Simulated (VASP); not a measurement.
# CaAs2Pd2 (I4/mmm) in VASP: further runs

CaAs2Pd2 is run at these levels: PBEsol; tasks: single point.

Everything below comes from runs of VASP 6.6.1. Logs are shortened: lines on timing, memory, paths and dates and some standing lists are left out, and cuts for length are marked.

### Step 1. The cell of the first run

The structure is tetragonal, space group I4/mmm (No. 139). Conventional cell: a = 4.278 Å, b = 4.278 Å, c = 10.126 Å, α = 90.00°, β = 90.00°, γ = 90.00°. Within 4.3 Å of Ca (site symmetry 4/mmm) lie 10 As at 3.26 to 3.84 Å and 8 Pd at 3.31 Å and 4 Ca at 4.28 Å. As (site symmetry 4mm) has 1 As at 2.45 Å and 4 Pd at 2.51 Å and 4 Ca at 3.26 Å within 3.3 Å. Within 3.4 Å of Pd (site symmetry -4m2) lie 4 As at 2.51 Å and 4 Pd at 3.02 Å and 4 Ca at 3.31 Å.

### Step 2. Single point, PBEsol

The input, INCAR:

```
SYSTEM = CaAs2Pd2
PREC = Accurate ; ENCUT = 520
EDIFF = 1E-7 ; ISMEAR = 0
SIGMA = 0.1 ; LREAL = .False.
LASPH = .True. ; NELM = 80
ALGO = Fast ; ISIF = 2
LWAVE = .False. ; LCHARG = .False.
GGA = PS ; NBANDS = 28
```

The input, KPOINTS:

```
regular mesh
0
Gamma
  12 12 12
  0 0 0
```

The input, POSCAR:

```
CaAs2Pd2
1.0
   -2.1389211545      2.1389211545      5.0631649162
    2.1389211545     -2.1389211545      5.0631649162
    2.1389211545      2.1389211545     -5.0631649162
Ca As Pd
1 2 2
Direct
    0.0000000000      0.0000000000      0.0000000000
    0.3788773751      0.3788773751      0.0000000000
    0.6211226249      0.6211226249      0.0000000000
    0.7500000000      0.2500000000      0.5000000000
    0.2500000000      0.7500000000      0.5000000000
```

Potentials or basis: VASP PAW PBE potentials, release 64 (Ca_sv, As, Pd).

Command:

```bash
$ cat potpaw_PBE.64/Ca_sv/POTCAR potpaw_PBE.64/As/POTCAR potpaw_PBE.64/Pd/POTCAR > POTCAR
$ mpirun -np 1 vasp_std > vasp.out
```

OUTCAR:

```text
SYSTEM = CaAs2Pd2
   PREC = Accurate
   ENCUT = 520
   EDIFF = 1E-7
   ISMEAR = 0
   LREAL = .False.
   LASPH = .True.
   NELM = 80
   ISIF = 2
   GGA = PS

 ion  position               nearest neighbor table
   1  0.000  0.000  0.000-
   2  0.379  0.379  0.000-   3 2.45   4 2.51   5 2.51   5 2.51   4 2.51
   3  0.621  0.621  0.000-   2 2.45   4 2.51   5 2.51   4 2.51   5 2.51
   4  0.750  0.250  0.500-   3 2.51   2 2.51   2 2.51   3 2.51   5 3.02   5 3.02   5 3.02   5 3.02

   5  0.250  0.750  0.500-   3 2.51   2 2.51   2 2.51   3 2.51   4 3.02   4 3.02   4 3.02   4 3.02

  LATTYP: Found a body centered tetragonal cell.
 ALAT       =     4.2778423090
 C/A-ratio  =     2.3671582777

  Lattice vectors:

 A1 = (  -2.1389211545,   2.1389211545,   5.0631649162)
 A2 = (   2.1389211545,  -2.1389211545,   5.0631649162)
 A3 = (   2.1389211545,   2.1389211545,  -5.0631649162)

Analysis of symmetry for initial positions (statically):
=====================================================================
 Subroutine PRICEL returns:
 Original cell was already a primitive cell.

 Routine SETGRP: Setting up the symmetry group for a
 body centered tetragonal supercell.

 Subroutine GETGRP returns: Found 16 space group operations
 (whereof 16 operations were pure point group operations)
 out of a pool of 16 trial point group operations.

The static configuration has the point symmetry D_4h.

Analysis of symmetry for dynamics (positions and initial velocities):
=====================================================================
 Subroutine PRICEL returns:
 Original cell was already a primitive cell.

 Routine SETGRP: Setting up the symmetry group for a
 body centered tetragonal supercell.

 Subroutine GETGRP returns: Found 16 space group operations
 (whereof 16 operations were pure point group operations)
 out of a pool of 16 trial point group operations.

The dynamic configuration has the point symmetry D_4h.

 Subroutine INISYM returns: Found 16 space group operations
 (whereof 16 operations are pure point group operations),
 and found     1 'primitive' translations

----------------------------------------------------------------------------------------

                                     Primitive cell

  volume of cell :      92.6556

  direct lattice vectors                    reciprocal lattice vectors
    -2.138921155  2.138921155  5.063164916     0.000000000  0.233762707  0.098752462
[... 95 lines left out ...]
   NSW    =      0    number of steps for IOM
   IBRION =     -1    ionic relax: 0-MD 1-quasi-New 2-CG
   NFREE  =      0    steps in history (QN), initial steepest desc. (CG)
   ISIF   =      2    stress and relaxation
   ISYM   =      2    0-nonsym 1-usesym 2-fastsym
   POTIM  = 0.5000    time-step for ionic-motion
   TEBEG  =    0.0;   TEEND  =   0.0 temperature during run
   PSTRESS=    0.0 pullay stress
   NELECT =      40.0000    total number of electrons
   NUPDOWN=      -1.0000    fix difference up-down
   EMIN   =  10.00;   EMAX   =-10.00  energy-range for DOS
   EFERMI =   0.00;   METHOD = LEGACY
   ISMEAR =     0;   SIGMA  =   0.10  broadening in eV -4-tet -1-fermi 0-gaus
   EFERMI_NEDOS =   21; number of points for ismear=-14 and -15
   IALGO  =     68    algorithm
   IMIX   =      4    mixing-type and parameters
     AMIX     =   0.40;   BMIX     =  1.00
     AMIX_MAG =   1.60;   BMIX_MAG =  1.00
  volume/ion in A,a.u.               =      18.53       125.05
  Fermi-wavevector in a.u.,A,eV,Ry     =   1.237288  2.338136 20.828923  1.530883
  Thomas-Fermi vector in A             =   2.371862
   LORBIT       =      0    0 simple, 1 ext, 2 COOP (PROOUT), +10 PAW based schemes
   GGA     = PS    functional components
   LHFCALC =     F    Hartree Fock is set to
   AEXX    =    0.0000 exact exchange contribution
   IVDW    =     0    specifies the selected vdW correction
   LEPSILON=     F    determine dielectric tensor
   LRPA    =     F    only Hartree local field effects (RPA)
 non-spin polarized calculation
 RMM-DIIS sequential band-by-band and
 Gauss-broadening in eV      SIGMA  =   0.10
  energy-cutoff  :      520.00
  volume of cell :       92.66
 maximum number of plane-waves:      2528
 NGX is ok and might be reduce to    48
   NGX = 21   NGY = 21   NGZ = 21

 number of electron      40.0000005 magnetization

 Free energy of the ion-electron system (eV)
  ---------------------------------------------------
  ext. energy  EPLUGINS =         0.00000000
  ---------------------------------------------------
  free energy    TOTEN  =       -28.10093825 eV

  energy without entropy =      -28.09283456  energy(sigma->0) =      -28.09688641

 E-fermi :   7.1104     XC(G=0): -11.2049

 val. band max:        7.1091294632   @ k =   0.1667   0.0833   0.0833
 cond. band min:       7.1192201708   @ k =  -0.3333   0.5000   0.1667
 fundamental gap:      0.0100907076
 Fermi energy:         7.1104429295

 k-point     1 :       0.0000    0.0000    0.0000
  band No.  band energies     occupation
      1     -33.7889      2.00000
      2     -14.9000      2.00000
      3     -14.9000      2.00000
      4     -14.8833      2.00000
      5      -6.2461      2.00000
      6      -3.4841      2.00000
[... 733 lines left out ...]
     27      11.4483      0.00000
     28      11.9342      0.00000

 [... further k-points ...]

------------------------ aborting loop because EDIFF is reached ----------------------------------------

  FORCE on cell =-STRESS in cart. coord.  units (eV):
  Direction    XX          YY          ZZ          XY          YZ          ZX
  --------------------------------------------------------------------------------------
  -------------------------------------------------------------------------------------
  Total        0.1387864      0.1387864      0.1814915      0.0000000     -0.0000000      0.0000000
  in kB        2.3998605      2.3998605      3.1383059      0.0000000     -0.0000000      0.0000000
  external PRESSURE =       2.6460089 kB  Pullay stress =       0.0000000 kB

 VOLUME and BASIS-vectors are now :
 -----------------------------------------------------------------------------
  energy-cutoff  :      520.00
  volume of cell :       92.66
      direct lattice vectors                 reciprocal lattice vectors
    -2.138921155  2.138921155  5.063164916     0.000000000  0.233762707  0.098752462
     2.138921155 -2.138921155  5.063164916     0.233762707  0.000000000  0.098752462
     2.138921155  2.138921155 -5.063164916     0.233762707  0.233762707  0.000000000

 POSITION                                       TOTAL-FORCE (eV/Angst)
 -----------------------------------------------------------------------------------
      0.00000      0.00000      0.00000         0.000000      0.000000     -0.000000
      0.00000      0.00000      3.83664        -0.000000     -0.000000     -0.020672
      0.00000      0.00000      6.28969         0.000000      0.000000      0.020672
      0.00000      2.13892      2.53158         0.000000      0.000000      0.000000
      2.13892      0.00000      2.53158         0.000000      0.000000     -0.000000
 -----------------------------------------------------------------------------------
    total drift:                                0.000000     -0.000000      0.000000

  FREE ENERGIE OF THE ION-ELECTRON SYSTEM (eV)
  ---------------------------------------------------
  free  energy   TOTEN  =       -28.1009382491 eV

  energy  without entropy=      -28.0928345612  energy(sigma->0) =      -28.09688641
```

OSZICAR:

```text
N       E                     dE             d eps       ncg     rms          rms(c)
DAV:   1     0.266599480732E+03    0.26660E+03   -0.19206E+04  9128   0.135E+03
DAV:   2    -0.154154288652E+02   -0.28201E+03   -0.27307E+03  9820   0.317E+02
DAV:   3    -0.282805074774E+02   -0.12865E+02   -0.12656E+02 12464   0.633E+01
[... 13 lines left out ...]
RMM:  17    -0.281009375971E+02   -0.66415E-06   -0.52384E-06 14004   0.677E-03    0.219E-03
RMM:  18    -0.281009377284E+02   -0.13131E-06   -0.17757E-06 11844   0.443E-03    0.405E-03
RMM:  19    -0.281009380853E+02   -0.35691E-06   -0.81045E-07 11049   0.405E-03    0.815E-04
RMM:  20    -0.281009381999E+02   -0.11453E-06   -0.18084E-07  8889   0.263E-03    0.394E-04
RMM:  21    -0.281009382491E+02   -0.49221E-07   -0.23460E-07  8601   0.218E-03
   1 F= -.28100938E+02 E0= -.28096886E+02  d E =-.810369E-02
```

stdout:

```text
POSCAR found type information on POSCAR CaAsPd
 POSCAR found :  3 types and       5 ions
[... 43 lines left out ...]
 num prob  num prob  num prob  num prob  num prob  num prob  num prob  num prob  num prob  num prob  num prob  num prob  num prob  num prob  num prob  num prob  num prob WARNING in EDDRMM: call to ZHEGV failed, returncode =   6  3     13
 num prob  num prob  num prob  num prob  num prob  num prob  num prob WARNING in EDDRMM: call to ZHEGV failed, returncode =   8  4      7
 num prob  num prob  num prob  num prob  num prob  num prob  num prob  num prob  num prob  num prob  num prob  num prob  num prob  num prob  num prob  num prob  num prob  num prob  num prob  num prob  num prob  num prob  num prob  num prob  num prob  num prob  num prob  num prob  num prob  num prob  num prob  num prob WARNING in EDDRMM: call to ZHEGV failed, returncode =   6  3     19
 num prob  num prob  num prob  n
```

Wall time 11 min (1 thread of Intel Xeon 6975P-C (Granite Rapids), shared host); peak memory 0.66 GiB.

Results:

```yaml
Free_energy: -28.1009 eV
Pressure: 0.3 GPa
Largest_force: 0.021 eV/Å
Band_gap_on_the_k_mesh: zero (bands 20 and 21 overlap by 2.19 eV)
```

Forces on the atoms (eV/Å):
```
Ca   0.000  0.000  0.000
As   0.000  0.000 -0.021
As   0.000  0.000  0.021
Pd   0.000  0.000  0.000
Pd   0.000  0.000  0.000
```

Caveat: the PAW data sets were made with another functional, which shifts forces and pressure a little.

(Part 1 of 2 ends here.)

The gap in the log of VASP goes by the Fermi energy; the results here count the filled bands.